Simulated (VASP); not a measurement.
# TlBiSe2: what moves the LDA gap besides the functional

Aim: test what besides the functional moves the gap of TlBiSe2. The starting structure is a computed structure from the Materials Project. The atoms were first relaxed with LDA in that cell, in a run that isn't shown, and the relaxed structure is the one below.

Method: Kohn-Sham DFT with plane waves and PAW; LDA, in VASP 6.6.1.

## (1) Set-up

The structure is trigonal, space group R-3m (No. 166). The conventional cell has a = 4.282 Å, b = 4.282 Å, c = 22.755 Å, α = 90.00°, β = 90.00°, γ = 120.00°. Nearest to Bi lie 6 Se at 2.97 Å. Tl has 6 Se at 3.27 Å nearest. Nearest to Se lie 3 Bi at 2.97 Å and 3 Tl at 3.27 Å. Farther neighbours and most contacts between anions are not listed.

As a file:

```xyz
4
Lattice="-4.2823 0.0000 0.0000 2.1412 -3.7086 0.0000 2.1412 1.2362 7.5850" Properties=species:S:1:pos:R:3 pbc="T T T"
Bi    0.0000    0.0000    0.0000
Tl    2.1412   -1.2362    3.7925
Se    0.0000    0.0000    5.9345
Se    0.0000   -2.4724    1.6505
```

## (2) Reference bands

Contents of INCAR:

```
SYSTEM = TlBiSe2
PREC = Accurate
ENCUT = 350
EDIFF = 1E-06
NELM = 100
ISMEAR = 0
SIGMA = 0.03
LREAL = .FALSE.
ALGO = Normal
GGA = CA
NBANDS = 34
LORBIT = 11
LWAVE = .FALSE.
LCHARG = .FALSE.
KPAR = 8
LASPH = .TRUE.
```

Contents of POSCAR:

```
TlBiSe2
1.0
   -4.2823284026      0.0000000000      0.0000000000
    2.1411642013     -3.7086051840      0.0000000000
    2.1411642013      1.2362017280      7.5849806900
Bi Tl Se
1 1 2
Direct
    0.0000000000      0.0000000000      0.0000000000
    0.0000000000      0.5000000000      0.5000000000
    0.5216031411      0.2608015706      0.7824047117
    0.4783968589      0.7391984294      0.2175952883
```

Contents of KPOINTS:

```
Automatic mesh
0
Gamma
6 6 6
0 0 0
```

Contents of KPOINTS_OPT:

```
Line mode
10
Line-mode
Reciprocal
  0.00000000   0.00000000   0.00000000 GAMMA
  0.00000000  -0.50000000   0.00000000 L

  0.00000000  -0.50000000   0.00000000 L
 -0.36875006  -0.31562497   0.18437503 B1

 -0.31562497  -0.31562497  -0.18437503 B
  0.00000000   0.00000000  -0.50000000 Z

  0.00000000   0.00000000  -0.50000000 Z
  0.00000000   0.00000000   0.00000000 GAMMA

  0.00000000   0.00000000   0.00000000 GAMMA
 -0.34218752  -0.34218752   0.34218752 X

 -0.34218752  -0.31562497   0.00000000 Q
 -0.50000000   0.00000000   0.00000000 F

 -0.50000000   0.00000000   0.00000000 F
 -0.47343745   0.00000000  -0.18437503 P1

 -0.47343745   0.00000000  -0.18437503 P1
  0.00000000   0.00000000  -0.50000000 Z

  0.00000000  -0.50000000   0.00000000 L
  0.00000000  -0.47343745  -0.34218752 P
```

Potentials, in the order of the species: Bi_d, Tl_d and Se (LDA family, release 64).

Started as:

```console
mpirun -np 8 vasp_std
```

Log:

```text
[banner, memory and clock lines left out]
running    8 mpi-ranks, on    1 nodes
 distrk:  each k-point on    1 cores,    8 groups
 distr:  one band on    1 cores,    1 groups

 POSCAR found type information on POSCAR BiTlSe
 POSCAR found :  3 types and       4 ions
|                                                                             |
|           W    W    AA    RRRRR   N    N  II  N    N   GGGG   !!!           |
|           W    W   A  A   R    R  NN   N  II  NN   N  G    G  !!!           |
|           W    W  A    A  R    R  N N  N  II  N N  N  G       !!!           |
|           W WW W  AAAAAA  RRRRR   N  N N  II  N  N N  G  GGG   !            |
|           WW  WW  A    A  R   R   N   NN  II  N   NN  G    G                |
|           W    W  A    A  R    R  N    N  II  N    N   GGGG   !!!           |
|                                                                             |
|     For optimal performance we recommend to set                             |
|       NCORE = 2 up to number-of-cores-per-socket                            |
|     NCORE specifies how many cores store one orbital (NPAR=cpu/NCORE).      |
|     This setting can greatly improve the performance of VASP for DFT.       |
|     The default, NCORE=1 might be grossly inefficient on modern             |
|     multi-core architectures or massively parallel machines. Do your        |
|     Unfortunately you need to use the default for GW and RPA                |
|     calculations (for HF NCORE is supported but not extensively tested      |
|     yet).                                                                   |
|                                                                             |

 LDA part: xc-table for (Slater(with rela. corr.)+CA(PZ))
 , standard interpolation
 POSCAR, INCAR and KPOINTS ok, starting setup
 FFT: planning ... GRIDC
 FFT: planning ... GRID_SOFT
 FFT: planning ... GRID
 WAVECAR not read
 entering main loop
       N       E                     dE             d eps       ncg     rms          rms(c)
DAV:   1     0.267233047475E+03    0.26723E+03   -0.14999E+04  2176   0.852E+02
DAV:   2     0.565756130152E+01   -0.26158E+03   -0.24944E+03  2436   0.253E+02
DAV:   3    -0.173466780684E+02   -0.23004E+02   -0.22746E+02  2570   0.824E+01
DAV:   4    -0.179385837650E+02   -0.59191E+00   -0.59129E+00  2592   0.147E+01
DAV:   5    -0.179582347766E+02   -0.19651E-01   -0.19650E-01  3216   0.254E+00    0.449E+00
DAV:   6    -0.173456260419E+02    0.61261E+00   -0.12361E+00  2872   0.484E+00    0.268E+00
DAV:   7    -0.173410531759E+02    0.45729E-02   -0.25465E-01  2558   0.161E+00    0.145E+00
DAV:   8    -0.173365224638E+02    0.45307E-02   -0.20784E-02  2742   0.874E-01    0.182E-01
DAV:   9    -0.173354974578E+02    0.10250E-02   -0.50828E-03  2734   0.360E-01    0.673E-02
DAV:  10    -0.173355332284E+02   -0.35771E-04   -0.45025E-04  2512   0.890E-02    0.296E-02
DAV:  11    -0.173355410719E+02   -0.78435E-05   -0.38421E-05  2718   0.269E-02    0.159E-02
DAV:  12    -0.173355415290E+02   -0.45709E-06   -0.32598E-06  2664   0.816E-03
   1 F= -.17335542E+02 E0= -.17335524E+02  d E =-.353878E-04
 Start KPOINTS_OPT (optional k-point list driver)
k-point batch [1-32\90]
       N       E                     dE             ncg
DAV:   1     0.163803176119E+03   -0.20984E+05     2176
DAV:   2    -0.808952074589E+04   -0.82533E+04     2412
DAV:   3    -0.882835674663E+04   -0.73884E+03     2598
DAV:   4    -0.884813852297E+04   -0.19782E+02     2528
DAV:   5    -0.884879444975E+04   -0.65593E+00     3118
DAV:   6    -0.884881048441E+04   -0.16035E-01     2706
DAV:   7    -0.884881096595E+04   -0.48154E-03     3250
DAV:   8    -0.884881096937E+04   -0.34231E-05     1936
DAV:   9    -0.884881096965E+04   -0.27441E-06     1780
[...]
k-point batch [65-90\90]
       N       E                     dE             ncg
DAV:   1     0.579481867414E+04   -0.20457E+05     1784
DAV:   2    -0.858821681163E+03   -0.66536E+04     1928
DAV:   3    -0.145086818846E+04   -0.59205E+03     2146
DAV:   4    -0.146678408847E+04   -0.15916E+02     2070
DAV:   5    -0.146730682461E+04   -0.52274E+00     2550
DAV:   6    -0.146732101847E+04   -0.14194E-01     2294
DAV:   7    -0.146732149276E+04   -0.47429E-03     2630
DAV:   8    -0.146732149568E+04   -0.29209E-05     1654
DAV:   9    -0.146732149592E+04   -0.23552E-06     1566
```

The job ended after 28 s (8 MPI ranks of Intel Xeon Platinum 8259CL at 2.50GHz (Skylake/Cascade Lake), shared host; peak memory 2 GiB; 3.2 min of CPU time).

The logs omit lines about the potential files and the build; timing stands in the text.

From OUTCAR (step 2):

```text
ion  position               nearest neighbor table
   1  0.000  0.000  0.000-   3 2.97   4 2.97   3 2.97   4 2.97   3 2.97   4 2.97
   2  0.000  0.500  0.500-   3 3.27   4 3.27   4 3.27   3 3.27   3 3.27   4 3.27
   3  0.522  0.261  0.782-   1 2.97   1 2.97   1 2.97   2 3.27   2 3.27   2 3.27
   4  0.478  0.739  0.218-   1 2.97   1 2.97   1 2.97   2 3.27   2 3.27   2 3.27

  LATTYP: Found a trigonal (rhomboedric) cell.
 ALAT       =     7.9777635285
 COS(alpha) =     0.8559319676

 Subroutine GETGRP returns: Found 12 space group operations
 (whereof 12 operations were pure point group operations)

The static configuration has the point symmetry D_3d.

 Found     32 irreducible k-points:

   k-points           NKPTS =     32   k-points in BZ     NKDIM =     32   number of bands    NBANDS=     34

   dimension x,y,z NGX =    28 NGY =   28 NGZ =   50
   dimension x,y,z NGXF=    56 NGYF=   56 NGZF=  100

   ENCUT  =  350.0 eV  25.72 Ry    5.07 a.u.   6.53  6.53 12.17*2*pi/ulx,y,z

   NELECT =      40.0000    total number of electrons

 k-points in reciprocal lattice and weights: Automatic mesh
   0.00000000  0.00000000  0.00000000       0.005
   0.16666667  0.00000000  0.00000000       0.028
   0.33333333  0.00000000  0.00000000       0.028
   0.50000000  0.00000000 -0.00000000       0.014
   0.00000000  0.16666667  0.00000000       0.028
   0.16666667  0.16666667 -0.00000000       0.056
   0.33333333  0.16666667 -0.00000000       0.056
   0.00000000  0.33333333 -0.00000000       0.028
   0.16666667  0.33333333 -0.00000000       0.056
[...]
0.16666667  0.16666667  0.33333333       0.028
   0.00000000  0.00000000  0.50000000       0.005

 average (electrostatic) potential at core
       1-106.9529       2 -84.7508       3 -59.7477       4 -59.7477

 E-fermi :   4.3068

 k-point     1 :       0.0000    0.0000    0.0000
  band No.  band energies     occupation
    ...
     16       2.3404      2.00000
     17       2.3404      2.00000
     18       2.9858      2.00000
     19       2.9858      2.00000
     20       4.2702      1.91550
     21       4.3434      0.08450
     22       5.8398      0.00000
     23       5.8398      0.00000
     24       9.1880      0.00000
     25       9.7223      0.00000
    ...

 k-point     2 :       0.1667    0.0000    0.0000
  band No.  band energies     occupation
    ...
     16       1.9207      2.00000
     17       2.3270      2.00000
     18       2.6611      2.00000
     19       2.8977      2.00000
     20       3.2654      2.00000
     21       5.8002      0.00000
     22       6.4758      0.00000
     23       6.9196      0.00000
     24       8.1912      0.00000
     25       8.3138      0.00000
    ...

 k-point     3 :       0.3333    0.0000    0.0000
  band No.  band energies     occupation
    ...
     16       1.2476      2.00000
     17       1.5723      2.00000
     18       2.7143      2.00000
     19       2.9148      2.00000
     20       3.4516      2.00000
     21       5.5963      0.00000
     22       6.2806      0.00000
     23       6.5915      0.00000
     24       8.3668      0.00000
     25       9.0542      0.00000
    ...

  Total       -2.4326777     -2.4326777     -2.7549897      0.0000000      0.0000000      0.0000000
  in kB      -32.3556483    -32.3556483    -36.6425354      0.0000000      0.0000000      0.0000000
  external PRESSURE =     -33.7846106 kB  Pullay stress =       0.0000000 kB

  energy-cutoff  :      350.00
  volume of cell :      120.46
      direct lattice vectors                 reciprocal lattice vectors
    -4.282328403  0.000000000  0.000000000    -0.233517822 -0.134821577  0.087892995
     2.141164201 -3.708605184  0.000000000     0.000000000 -0.269643154  0.043946497
     2.141164201  1.236201728  7.584980690     0.000000000  0.000000000  0.131839492

 POSITION                                       TOTAL-FORCE (eV/Angst)
 -----------------------------------------------------------------------------------
      0.00000      0.00000      0.00000         0.000000     -0.000000      0.000000
      2.14116     -1.23620      3.79249         0.000000      0.000000      0.000000
      0.00000     -0.00000      5.93452         0.000000      0.000000     -0.000699
     -0.00000     -2.47240      1.65046        -0.000000     -0.000000      0.000699
 -----------------------------------------------------------------------------------
    total drift:                                0.000000     -0.000000      0.000000

  FREE ENERGIE OF THE ION-ELECTRON SYSTEM (eV)
  ---------------------------------------------------
  free  energy   TOTEN  =       -17.3355415290 eV

  energy  without entropy=      -17.3355061412  energy(sigma->0) =      -17.33552384

 total charge
# of ion       s       p       d       tot
------------------------------------------
    1        1.626   1.041   9.956  12.623
    2        1.266   0.211   9.652  11.129
    3        1.480   2.287   0.018   3.785
    4        1.480   2.287   0.018   3.785
--------------------------------------------------
tot          5.851   5.827  19.643  31.322

[... 3 further parts left out ...]
```

Spin-orbit coupling is off here; with elements this heavy it can split and shift levels by tenths of an eV, and by up to about 1 eV where a band edge is a 6p state. At this level the cell is under a tension of 3.4 GPa, so at these settings it is away from equilibrium.

The reference gap is 0.073 eV.

## (3) Bands with cell and atoms relaxed by LDA

Against step 2 the input has another starting structure. The cell comes from a relaxation at this level, not shown (111.12 Å³).

INCAR is that of step 2.

Contents of POSCAR:

```
TlBiSe2
1.0
   -4.2105137482      0.0000000000      0.0000000000
    2.1052568741     -3.6464118690      0.0000000000
    2.1052568741      1.2154706230      7.2376079333
Bi Tl Se
1 1 2
Direct
    0.0000000000      0.0000000000      0.0000000000
    0.0000000000      0.5000000000      0.5000000000
    0.5155174898      0.2577587450      0.7732762348
    0.4844825102      0.7422412550      0.2267237652
```

KPOINTS is that of step 2.

Contents of KPOINTS_OPT:

```
Line mode
10
Line-mode
Reciprocal
  0.00000000   0.00000000   0.00000000 GAMMA
  0.00000000  -0.50000000   0.00000000 L

  0.00000000  -0.50000000   0.00000000 L
 -0.37093764  -0.31453118   0.18546882 B1

 -0.31453118  -0.31453118  -0.18546882 B
  0.00000000   0.00000000  -0.50000000 Z

  0.00000000   0.00000000  -0.50000000 Z
  0.00000000   0.00000000   0.00000000 GAMMA

  0.00000000   0.00000000   0.00000000 GAMMA
 -0.34273441  -0.34273441   0.34273441 X

 -0.34273441  -0.31453118   0.00000000 Q
 -0.50000000   0.00000000   0.00000000 F

 -0.50000000   0.00000000   0.00000000 F
 -0.47179677   0.00000000  -0.18546882 P1

 -0.47179677   0.00000000  -0.18546882 P1
  0.00000000   0.00000000  -0.50000000 Z

  0.00000000  -0.50000000   0.00000000 L
  0.00000000  -0.47179677  -0.34273441 P
```

Started as:

```console
mpirun -np 8 vasp_std
```

Log:

```text
[banner, memory and clock lines left out]
running    8 mpi-ranks, on    1 nodes
[...]
[... a notice as in an earlier step ...]

 LDA part: xc-table for (Slater(with rela. corr.)+CA(PZ))
 , standard interpolation
 POSCAR, INCAR and KPOINTS ok, starting setup
[...]
entering main loop
       N       E                     dE             d eps       ncg     rms          rms(c)
DAV:   1     0.269242552680E+03    0.26924E+03   -0.15148E+04  2184   0.862E+02
DAV:   2     0.596790771407E+01   -0.26327E+03   -0.25140E+03  2390   0.259E+02
DAV:   3    -0.173384308333E+02   -0.23306E+02   -0.22994E+02  2602   0.837E+01
DAV:   4    -0.179641670896E+02   -0.62574E+00   -0.62485E+00  2606   0.150E+01
[...]
DAV:  10    -0.174367184924E+02   -0.25034E-04   -0.28471E-04  2600   0.724E-02    0.299E-02
DAV:  11    -0.174367235501E+02   -0.50576E-05   -0.31829E-05  2758   0.222E-02    0.138E-02
DAV:  12    -0.174367235023E+02    0.47818E-07   -0.26986E-06  2446   0.707E-03
   1 F= -.17436724E+02 E0= -.17436723E+02  d E =-.765837E-07
 Start KPOINTS_OPT (optional k-point list driver)
k-point batch [1-32\90]
       N       E                     dE             ncg
DAV:   1     0.119951505891E+04   -0.20333E+05     2184
DAV:   2    -0.715744442937E+04   -0.83570E+04     2368
DAV:   3    -0.789239238989E+04   -0.73495E+03     2654
DAV:   4    -0.791196203544E+04   -0.19570E+02     2472
DAV:   5    -0.791256897999E+04   -0.60694E+00     3058
DAV:   6    -0.791258693320E+04   -0.17953E-01     2724
DAV:   7    -0.791258755796E+04   -0.62475E-03     3192
DAV:   8    -0.791258756364E+04   -0.56799E-05     1972
DAV:   9    -0.791258756393E+04   -0.29276E-06     1812
[...]
k-point batch [65-90\90]
       N       E                     dE             ncg
DAV:   1     0.663648184927E+04   -0.20289E+05     1792
DAV:   2    -0.115488882612E+02   -0.66480E+04     1916
DAV:   3    -0.600187713113E+03   -0.58864E+03     2138
DAV:   4    -0.615786346501E+03   -0.15599E+02     2142
DAV:   5    -0.616280088230E+03   -0.49374E+00     2600
DAV:   6    -0.616293857245E+03   -0.13769E-01     2330
DAV:   7    -0.616294291089E+03   -0.43384E-03     2640
DAV:   8    -0.616294293922E+03   -0.28329E-05     1704
DAV:   9    -0.616294294122E+03   -0.20007E-06     1536
```

Wall time 26 s (8 MPI ranks); peak memory 2 GiB; 2.9 min of CPU time.

From OUTCAR (step 3):

```text
  Total       -0.2377403     -0.2377403     -0.2341915      0.0000000     -0.0000000      0.0000000
  in kB       -3.4278160     -3.4278160     -3.3766485      0.0000000     -0.0000000      0.0000000
  external PRESSURE =      -3.4107602 kB  Pullay stress =       0.0000000 kB

 POSITION                                       TOTAL-FORCE (eV/Angst)
 -----------------------------------------------------------------------------------
      0.00000      0.00000      0.00000         0.000000      0.000000      0.000000
      2.10526     -1.21547      3.61880         0.000000     -0.000000      0.000000
      0.00000     -0.00000      5.59667         0.000000      0.000000     -0.002199
     -0.00000     -2.43094      1.64094        -0.000000     -0.000000      0.002199
 -----------------------------------------------------------------------------------
    total drift:                                0.000000     -0.000000      0.000000

  FREE ENERGIE OF THE ION-ELECTRON SYSTEM (eV)
  ---------------------------------------------------
  free  energy   TOTEN  =       -17.4367235023 eV

  energy  without entropy=      -17.4367234257  energy(sigma->0) =      -17.43672346

[... 1 part as in an earlier step ...]

[... 2 further parts left out ...]
[key lines of the parts left out:]
E-fermi :   5.2596
```

With cell and atoms relaxed by LDA the gap is 0.177 eV, +0.104 eV from the reference.

## (4) Bands with no band path

Against step 2 the input has no band path (also changed: NBANDS).

INCAR: that of step 3 with these lines changed.

```diff
@@ -10,3 +10,3 @@
 GGA = CA
-NBANDS = 34
+NBANDS = 26
 LORBIT = 11
```

Contents of POSCAR:

```
TlBiSe2
1.0
   -4.2823284026      0.0000000000      0.0000000000
    2.1411642013     -3.7086051840      0.0000000000
    2.1411642013      1.2362017280      7.5849806900
Bi Tl Se
1 1 2
Direct
    0.0000000000      0.0000000000      0.0000000000
    0.0000000000      0.5000000000      0.5000000000
    0.5216031411      0.2608015706      0.7824047117
    0.4783968589      0.7391984294      0.2175952883
```

KPOINTS is that of step 3.

Started as:

```console
mpirun -np 8 vasp_std
```

Log:

```text
[... set-up lines as in an earlier step ...]
 entering main loop
       N       E                     dE             d eps       ncg     rms          rms(c)
DAV:   1     0.269111650709E+03    0.26911E+03   -0.15719E+04  1680   0.111E+03
DAV:   2     0.328729643705E+01   -0.26582E+03   -0.26049E+03  1972   0.311E+02
DAV:   3    -0.174352224098E+02   -0.20723E+02   -0.20388E+02  2006   0.957E+01
DAV:   4    -0.179432512527E+02   -0.50803E+00   -0.50718E+00  1946   0.168E+01
[...]
DAV:  10    -0.173355339001E+02   -0.46759E-04   -0.43629E-04  1866   0.114E-01    0.345E-02
DAV:  11    -0.173355419633E+02   -0.80631E-05   -0.50144E-05  2132   0.350E-02    0.128E-02
DAV:  12    -0.173355414417E+02    0.52161E-06   -0.82667E-06  1950   0.138E-02
   1 F= -.17335541E+02 E0= -.17335524E+02  d E =-.353325E-04
```

The job ended after 9 s (8 MPI ranks; peak memory 1.6 GiB).

From OUTCAR (step 4):

```text
  Total       -2.4343688     -2.4343688     -2.7565548      0.0000000     -0.0000000      0.0000000
  in kB      -32.3781402    -32.3781402    -36.6633516      0.0000000     -0.0000000      0.0000000
  external PRESSURE =     -33.8065440 kB  Pullay stress =       0.0000000 kB

 POSITION                                       TOTAL-FORCE (eV/Angst)
 -----------------------------------------------------------------------------------
      0.00000      0.00000      0.00000         0.000000     -0.000000      0.000000
      2.14116     -1.23620      3.79249         0.000000     -0.000000      0.000000
      0.00000     -0.00000      5.93452         0.000000      0.000000     -0.000452
     -0.00000     -2.47240      1.65046        -0.000000     -0.000000      0.000452
 -----------------------------------------------------------------------------------
    total drift:                                0.000000     -0.000000      0.000000

  FREE ENERGIE OF THE ION-ELECTRON SYSTEM (eV)
  ---------------------------------------------------
  free  energy   TOTEN  =       -17.3355414417 eV

  energy  without entropy=      -17.3355061092  energy(sigma->0) =      -17.33552378

[... 1 part as in an earlier step ...]

[... 2 further parts left out ...]
[key lines of the parts left out:]
E-fermi :   4.3068
```

With no band path the gap is 0.073 eV, +0.000 eV from the reference, read on the mesh alone.

[end of part 1 of 2]

[Lines on the potential files, build, host, timing and source positions are cut from VASP's logs without a mark.]

[Logs are printed without paths, hosts, clocks, repeated set-up lines and the standing remarks that a program may print on its own settings, such as how far it seeks lower states.]

[Hosts, paths, dates, database ids (printed as entryN), source tags and the programs' standing remarks are cut or masked in the printed files.]
